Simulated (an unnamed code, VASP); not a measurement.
## H19C13O12 (amorphous polycarbonate of ethylene at 300 K): VASP beside the unnamed code

One calculation is typed for both programs; each brings its own data sets. How far apart do they land? The cell is taken from a series of runs on this material, whose earlier steps may have relaxed, scaled, displaced or heated it; both programs get it as it stands.

Main program and level: unnamed code; plane waves, with VASP 6.6.1 beside it; PBE with D3(BJ).

## 1. The starting structure

The cell holds 176 atoms: 52 C, 48 O and 76 H. Its edges and angles: a = 12.392 Å, b = 12.392 Å, c = 12.392 Å, α = 90.0°, β = 90.0°, γ = 90.0°. As first built, before any earlier steps moved the atoms or strained the cell (in the runner's words): 2 polycarbonate of ethylene chains of 8 units placed at random, at 1.28 g/cm^3; overlaps pushed apart, then 20 ps at 800 K with MMFF94 bonds, angles, torsions, charges and radii (Halgren, J. Comput. Chem. 17, 490 (1996)) in harmonic and 12-6 forms; charges of ions scaled by 0.8. Snapshot after 30 ps at 300 K and fixed volume.

## 2. VASP: single point, PBE with D3(BJ)

With cell and atoms fixed, the geometry can't cause a difference; cores, projectors, grids and the points listed under the comparison can.

Lines of VASP's logs that name or quote its potential files are left out.

INCAR reads:

```
SYSTEM = H19C13O12
PREC = Accurate
ENCUT = 520
EDIFF = 1E-06
NELM = 120
ISMEAR = -1
SIGMA = 0.05
LREAL = Auto
ALGO = Normal
GGA = PE
IVDW = 12
NBANDS = 409
LORBIT = 11
LWAVE = .FALSE.
LCHARG = .FALSE.
ISIF = 2
LASPH = .TRUE.
GGA_COMPAT = .FALSE.
EFERMI = MIDGAP
```

POSCAR reads:

```
H19C13O12
1.0
   12.3919800000      0.0000000000      0.0000000000
    0.0000000000     12.3919800000      0.0000000000
    0.0000000000      0.0000000000     12.3919800000
C O H
52 48 76
Direct
    0.4104300000      0.9781100000      0.7204300000
    0.5613500000      0.9408600000      0.6204600000
    0.7105800000      0.9191000000      0.5193100000
    0.7783000000      0.8239900000      0.5603400000
    0.8281800000      0.6492000000      0.5271700000
    0.8485800000      0.4605600000      0.5138000000
    0.7946000000      0.4245000000      0.6174000000
    0.8928700000      0.2805300000      0.6741000000
    0.9849000000      0.1162300000      0.7096000000
    0.0376200000      0.0686400000      0.6143500000
    0.0171800000      0.1797200000      0.4667300000
    0.1639400000      0.2924800000      0.4306000000
    0.1912900000      0.3543900000      0.5277500000
    0.3422400000      0.4473500000      0.4697100000
    0.5041000000      0.5397600000      0.4380000000
    0.4955700000      0.6436500000      0.5010000000
    0.5290200000      0.6153500000      0.6866700000
    0.5949300000      0.6056400000      0.8606400000
    0.7054500000      0.5682200000      0.9030800000
    0.6960000000      0.3834400000      0.9351600000
    0.7001100000      0.1921800000      0.9401500000
    0.5977600000      0.1516000000      0.8903700000
    0.4469100000      0.2556500000      0.9419100000
    0.2882200000      0.3419600000      0.9865400000
    0.3188100000      0.4454100000      0.0511200000
    0.2760000000      0.4480600000      0.1641700000
    0.8281700000      0.4054500000      0.2217100000
    0.6911800000      0.2878400000      0.2838500000
    0.5915400000      0.1556800000      0.3873900000
    0.4820200000      0.1917900000      0.3557700000
[... 140 atom lines left out ...]
    0.5643800000      0.9574800000      0.1018800000
    0.6977200000      0.8872400000      0.2138200000
    0.7184600000      0.7766700000      0.1284700000
    0.5052500000      0.8177600000      0.2330000000
    0.5278500000      0.7126500000      0.1430200000
    0.6025600000      0.7211800000      0.2707600000
```

KPOINTS reads:

```
Automatic mesh
0
Gamma
1 1 1
0 0 0
```

PAW data sets: C, O and H (PBE family, release 64).

Launch:

```console
$ export OMP_NUM_THREADS=3
$ mpirun -np 1 vasp_gam
```

Numbers of over 12 decimals in the logs are rounded to 6 here.

The program printed:

```text
[banner, memory and clock lines left out]
running    1 mpi-ranks, on    1 nodes
[...]
Offloading initialized ...    1 GPUs detected
[...]
LDA part: xc-table for (Slater+PW92), standard interpolation
 POSCAR, INCAR and KPOINTS ok, starting setup
[...]
entering main loop
       N       E                     dE             d eps       ncg     rms          rms(c)
DAV:   1     0.478747835031E+04    0.47875E+04   -0.31717E+05   850   0.132E+03
DAV:   2    -0.626936442854E+03   -0.54144E+04   -0.51598E+04  1035   0.326E+02
DAV:   3    -0.113489808869E+04   -0.50796E+03   -0.50314E+03  1012   0.105E+02
DAV:   4    -0.114624807628E+04   -0.11350E+02   -0.11298E+02  1012   0.169E+01
[...]
DAV:  19    -0.106551515886E+04    0.23213E-05   -0.27949E-06   868   0.434E-03    0.252E-03
DAV:  20    -0.106551515771E+04    0.11475E-05   -0.11370E-06   692   0.336E-03    0.179E-03
DAV:  21    -0.106551515738E+04    0.33224E-06   -0.76087E-07   708   0.281E-03
   1 F= -.10746506E+04 E0= -.10746506E+04  d E =0.000000E+00
```

OUTCAR, selected parts (step 2):

```text
  FREE ENERGIE OF THE ION-ELECTRON SYSTEM (eV)
  ---------------------------------------------------
  free  energy   TOTEN  =     -1074.6505782063 eV

  energy  without entropy=    -1074.6505782063  energy(sigma->0) =    -1074.65057821
```

The run ends at a pressure of 1.54 GPa, with forces up to 4.1 eV/Å.

## 3. The unnamed code: single point, PBE with D3(BJ)

The unnamed code runs on its default PAW (the set named soft_2) files.

The same cell, functional, mesh and smearing now go to the unnamed code, which takes its cutoff from its data sets.

input.yaml reads:

```yaml
crystal:
  lattice:
    - [12.39198, 0.0, 0.0]
    - [0.0, 12.39198, 0.0]
    - [0.0, 0.0, 12.39198]
  atoms:
    - { symbol: C, position: [0.41043, 0.97811, 0.72043] }
    - { symbol: O, position: [0.45434, 0.91992, 0.62844] }
    - { symbol: C, position: [0.56135, 0.94086, 0.62046] }
    - { symbol: O, position: [0.61344, 0.99944, 0.68671] }
    - { symbol: O, position: [0.60257, 0.89749, 0.53015] }
    - { symbol: C, position: [0.71058, 0.9191, 0.51931] }
    - { symbol: C, position: [0.7783, 0.82399, 0.56034] }
    - { symbol: O, position: [0.77255, 0.73239, 0.48774] }
    - { symbol: C, position: [0.82818, 0.6492, 0.52717] }
    - { symbol: O, position: [0.88555, 0.65239, 0.60855] }
    - { symbol: O, position: [0.79715, 0.55922, 0.47371] }
    - { symbol: C, position: [0.84858, 0.46056, 0.5138] }
    - { symbol: C, position: [0.7946, 0.4245, 0.6174] }
    - { symbol: O, position: [0.8005, 0.30948, 0.63479] }
    - { symbol: C, position: [0.89287, 0.28053, 0.6741] }
    - { symbol: O, position: [0.97467, 0.33301, 0.68042] }
    - { symbol: O, position: [0.88561, 0.17166, 0.68469] }
    - { symbol: C, position: [0.9849, 0.11623, 0.7096] }
    - { symbol: C, position: [0.03762, 0.06864, 0.61435] }
    - { symbol: O, position: [0.08397, 0.14423, 0.54308] }
    - { symbol: C, position: [0.01718, 0.17972, 0.46673] }
    - { symbol: O, position: [0.92512, 0.14454, 0.45886] }
    - { symbol: O, position: [0.04973, 0.27577, 0.42765] }
    - { symbol: C, position: [0.16394, 0.29248, 0.4306] }
    - { symbol: C, position: [0.19129, 0.35439, 0.52775] }
    - { symbol: O, position: [0.30303, 0.36833, 0.53192] }
    - { symbol: C, position: [0.34224, 0.44735, 0.46971] }
    - { symbol: O, position: [0.2906, 0.50937, 0.41327] }
    - { symbol: O, position: [0.44808, 0.45426, 0.49026] }
    - { symbol: C, position: [0.5041, 0.53976, 0.438] }
[... 140 atom lines left out ...]
    - { symbol: H, position: [0.56438, 0.95748, 0.10188] }
    - { symbol: H, position: [0.69772, 0.88724, 0.21382] }
    - { symbol: H, position: [0.71846, 0.77667, 0.12847] }
    - { symbol: H, position: [0.50525, 0.81776, 0.233] }
    - { symbol: H, position: [0.52785, 0.71265, 0.14302] }
    - { symbol: H, position: [0.60256, 0.72118, 0.27076] }
kpoints:
  mp_grid: { grid: [1, 1, 1] }
hamiltonian:
  xc: pbe
  dispersion: d3bj
scf:
  occupations: { method: fermi_dirac, width: 0.05 }
output:
  forces: true
```

Launch:

```console
$ dft run input.yaml --threads 4 --pin off --max-ram 8192MiB --backend cpu --events-out ev --progress --plain --runs-dir out
```

The program printed:

```text
Engine: dft, x86_64-unknown-linux-gnu
Pseudopotentials: kind: paw
Pseudopotential: C, paw, valence charge 4, recommended cutoff 420 eV (normal), C.paw
Pseudopotential: O, paw, valence charge 6, recommended cutoff 420 eV (normal), O.paw
Pseudopotential: H, paw, valence charge 1, recommended cutoff 420 eV (normal), H.paw
Functional definition: PBE
  parameter kappa = 0.804
  parameter beta = 0.066725
  exchange = pbe_x(kappa = kappa, mu = beta*pi^2/3)
  correlation = pbe_c(beta = beta)
Crystal: 176 atoms, lattice volume = 1902.927 Å³
Basis set: ecut = 420 eV, 37193 PW (Γ), exchange–correlation on 180×180×180 points (8 copies of the dense FFT grid, shifted against one another)
Bands: 462, of which v1, the nominal top of the filled ones, is band 286 counted from 1 (285 counted from 0)
Symmetry: 1 space group operations
Space group: P1 (ITA 1), of the structure as read, at distance tolerance 1.2e-4 Å
k-points: 1
Non-local potential: C, projectors of the file, l = 0: 2, l = 1: 2, l = 2: 1
Non-local potential: O, projectors of the file, l = 0: 2, l = 1: 2, l = 2: 1
Non-local potential: H, projectors of the file, l = 0: 2, l = 1: 1
PAW form: soft (Blöchl's): semilocal exchange-correlation on the pseudo side does not see the compensation charge
PAW one-centre angular grid: C, 110 points (default); XC on 64 Gauss nodes
PAW one-centre angular grid: O, 110 points (default); XC on 64 Gauss nodes
PAW one-centre angular grid: H, 110 points (default); XC on 64 Gauss nodes
Initial density: superposition of atomic densities (neutral atoms: chi_scale 0, normalization atom), corrected by the library's trained network
Initial wavefunctions: pseudopotential atomic-orbital guess
Functional: x = pbe(κ = 0.804, μ = 0.219515), c = pbe(β = 0.066725)
SCF iter   1: F=—  HF=-41474.211961 eV  |F-HF|=—  |Δ(HF+E_count)|=         —  Δρ=4.90e-3  dr2=5.21e-1  ethr=1.77e-3  ⟨swp⟩=6.0  Hψ=2068  notcnv=0  defer=31
preconditioner: auto → Resta (q_TF=auto, 2.233 Å⁻¹)  ε∞=2.4  [insulator: Δε(μ)=5.088 eV  Ē_g=17.044 eV  σ=0.050 eV  W_gap=1.00  n_scr=364 (ndim 8)  ℏωp=20.4 eV  f_vac=0.281  D(μ)=0.00/eV (n_scr^D=0)  ε∞_Penn≈2.4]
SCF iter   2: F=—  HF=-41474.132623 eV  |F-HF|=—  |Δ(HF+E_count)|=   7.93e-2  Δρ=2.45e-3  dr2=1.16e-1  ethr=9.10e-5  ⟨swp⟩=2.0  Hψ=683  notcnv=0  defer=172
SCF iter   3: F=—  HF=-41474.137075 eV  |F-HF|=—  |Δ(HF+E_count)|=   4.45e-3  Δρ=1.43e-3  dr2=4.12e-2  ethr=2.03e-5  ⟨swp⟩=3.0  Hψ=567  notcnv=0  defer=42
automatic band count: iteration 3 solves 332 bands in place of 462: the levels show a gap, and the empty bands left out lie too high to hold charge; the band table lists the bands solved (type scf.n_extra_bands for more)
SCF iter   4: F=—  HF=-41474.131520 eV  |F-HF|=—  |Δ(HF+E_count)|=   5.55e-3  Δρ=4.81e-4  dr2=5.52e-3  ethr=7.21e-6  ⟨swp⟩=3.0  Hψ=568  notcnv=0  defer=42
SCF iter   5: F=—  HF=-41474.130937 eV  |F-HF|=—  |Δ(HF+E_count)|=   5.83e-4  Δρ=1.83e-4  dr2=8.72e-4  ethr=9.65e-7  ⟨swp⟩=2.0  Hψ=563  notcnv=0  defer=42
SCF iter   6: F=—  HF=-41474.130799 eV  |F-HF|=—  |Δ(HF+E_count)|=   1.39e-4  Δρ=1.04e-4  dr2=1.92e-4  ethr=1.52e-7  ⟨swp⟩=2.0  Hψ=566  notcnv=0  defer=42
SCF iter   7: F=—  HF=-41474.130778 eV  |F-HF|=—  |Δ(HF+E_count)|=   2.04e-5  Δρ=3.08e-5  dr2=1.70e-5  ethr=3.36e-8  ⟨swp⟩=2.0  Hψ=564  notcnv=0  defer=42
SCF iter   8: F=—  HF=-41474.134661 eV  |F-HF|=—  |Δ(HF+E_count)|=   3.88e-3  Δρ=1.45e-5  dr2=3.66e-6  ethr=2.97e-9  ⟨swp⟩=2.0  Hψ=603  notcnv=0  defer=42
SCF iter   9: F=—  HF=-41474.134660 eV  |F-HF|=—  |Δ(HF+E_count)|=   7.13e-7  Δρ=5.74e-6  dr2=5.90e-7  ethr=6.40e-10  ⟨swp⟩=3.0  Hψ=576  notcnv=0  defer=42
SCF iter  10: F=-41474.134660 eV  HF=-41474.134660 eV  |F-HF|=3.38e-8  |Δ(HF+E_count)|=   6.09e-8  Δρ=2.05e-6  dr2=7.85e-8  ethr=1.75e-11  ⟨swp⟩=3.0  Hψ=1277  notcnv=0
SCF 1 converged in 10 iterations: F = -41474.134660 eV  dr2 = 7.85e-8
  greatest PAW one-centre occupation: 0.879 electrons in one spin orbital (limit 2), on the O atom at site 103 (counted from 0), in its partial waves of l = 0
SCF converged after 10 iterations
Free energy (F): -41474.134660 eV
Harris-Foulkes:  -41474.134660 eV  (|F-HF|=3.38e-8)
Internal energy: -41474.134660 eV  (E = F + TS)
E sigma→0 (E₀):  -41474.134660 eV
Fermi energy:    1.662338 eV
--- Per-component energies (eV) ---
  E_band       = -4871.694467
  E_kinetic    = 14197.685627
  E_local      = -51003.990292  (includes V_loc(G=0)·N_el)
  E_nonlocal   = 3849.603529
  E_hartree    = 19328.916416
  E_xc         = -6682.939344
  E_vxc        = -8438.779696  (∫ρ·V_xc dr)
  E_paw        = -12806.343322  (= ΣΔE_a)
  E_vpaw       = -2134.061030  (= ΣTr[D̂ρ^β])
  E_aug_tail   = 0.013926  (compensation charges beyond the density's cutoff)
  E_ewald      = -8347.944438
  E_disp       = -9.136762  (pairwise vdW)
  E_smearing   = -0.000000  (= −TS)
  E_closure    = -0.000000  (closes the sum)
[...]
atom  12  C      1.26120315     0.34695105     0.19813275
  atom  13  C      1.43931229     0.06018954    -0.50503837
  atom  14  O     -1.94018080     1.79630665    -0.28192768
  atom  15  C      1.46712986    -1.90116907    -0.86836738
  atom  16  O      0.48809916     0.55555654     0.67474913
  atom  17  O      0.59120754    -0.36781522     1.09157981
  atom  18  C     -1.78989726    -1.28654340     0.11684874
  atom  19  C     -0.55482702    -2.37637610    -0.05403409
  atom  20  O      0.84320796    -0.60298846    -0.07894364
  atom  21  C     -2.77661781     0.76245378     1.55707959
  atom  22  O      0.89465915     0.61221729    -1.17863924
  atom  23  O     -0.21780401    -0.66252100    -1.41476800
  atom  24  C     -0.26683277    -0.32815554    -0.30187065
  atom  25  C     -0.29480380     0.19165805     1.26895082
  atom  26  O      1.48876374    -0.24561378     0.22042457
  atom  27  C     -0.14394568     1.15659873     0.42859209
  atom  28  O      0.06744379    -0.38554502     0.03794859
  atom  29  O      0.35252022    -0.55250089    -0.23901351
  atom  30  C      1.44000126     1.10014457    -0.05147027
  atom  31  C      0.99010095     0.29385383    -0.18790034
  atom  32  O     -0.64035776    -0.49765875     0.67820067
  atom  33  C     -0.11347059    -0.09001667    -0.22816416
  atom  34  O      2.01946984     0.67040838    -0.41571765
  atom  35  O     -1.53237508    -0.28691723    -2.38648818
[...]
atom 169  H      0.75349319     0.48240363     0.11146721
  atom 170  H     -0.56832123    -0.52171140    -0.63272230
  atom 171  H     -1.10404147     1.38419504     0.23828480
  atom 172  H     -0.31814536    -0.45112711    -0.08630765
  atom 173  H      1.31344882    -0.84717887    -0.74259525
  atom 174  H     -0.49596257     0.33269300     0.37306942
  atom 175  H      0.17667796    -0.36466713    -0.12355759
  atom 176  H     -0.43614916    -0.33286688    -0.16052528
  max |Σ_I F_I| component: 1.49e-4 eV/Å
```

Elapsed: 8.1 s, on 4 threads of AMD EPYC 9R45 (Zen 5), shared host; peak memory 2.7 GiB.

In the SCF lines HF is the Harris–Foulkes energy and dr2 the Hartree energy of the density residual, in eV; the loop may stop once dr2 is under the threshold and the program's other checks hold. Hψ counts applications of the Hamiltonian.

## 4. Differences

Known differences besides the potentials themselves: the cutoff is 420 eV in the unnamed code and 520 eV in VASP (PREC = Accurate, projectors in real space). Total energies have different zeros and are not compared.

Compared:

```
              quantity  unnamed  VASP  difference
gap on the k mesh (eV)   5.071  5.056      +0.015
```

Forces on 10 of the 176 atoms, those with the largest forces and the largest differences (eV/Å; atoms numbered as in POSCAR):

```
atom         unnamed x, y, z            VASP x, y, z
  C3   3.263, -0.299, -2.179   3.418, -0.278, -2.227
 C11    -2.777, 0.762, 1.557    -2.552, 0.860, 1.487
 C18    3.325, -0.069, 0.759    3.306, -0.086, 0.921
 C24    0.318, 3.052, -0.721    0.205, 3.140, -0.721
 C35   -3.121, 0.185, -1.167   -3.264, 0.100, -1.204
 O54  -1.687, -2.162, -2.203  -1.519, -1.975, -1.985
 O78   -0.096, 0.609, -0.611   -0.345, 0.980, -0.353
 O81   0.230, -0.360, -0.995   0.365, -0.622, -1.427
 O84    -0.125, 0.069, 0.861    -0.445, 0.119, 1.274
 O85    3.171, 1.410, -0.256    3.250, 1.419, -0.332
```

The forces differ by 105 meV/Å r.m.s., which is 11.2 % of the r.m.s. force of 0.938 eV/Å (both taken over all components). A gap on the mesh is an upper bound, since the band edges may lie between its points.

## 5. What came out

```
r.m.s. force difference (single point, PBE with D3(BJ)) : 11 % of the r.m.s. force
```

The r.m.s. force difference is 11 % of the r.m.s. force (single point, PBE with D3(BJ)), beyond the 3 % picked in this series as the mark of a large difference. What causes the difference of the single point, PBE with D3(BJ) pair stays open here. How closely two codes agree says nothing of how well the functional describes the real material.

[Lines on the potential files, build, host, timing and source positions are cut from VASP's logs without a mark.]

[Logs are printed without paths, hosts, clocks, repeated set-up lines and the standing remarks that a program may print on its own settings, such as how far it seeks lower states.]

[Hosts, paths, dates, database ids (printed as entryN), source tags and the programs' standing remarks are cut or masked in the printed files.]

[VASP runs that did not converge can be left out without a line of their own.]

[The MMFF94 radii named for the starting cell were scaled by 0.96; in molecules described by MMFF94, hydrogen bound to N, O or S took a small fixed 12-6 site in their place.]
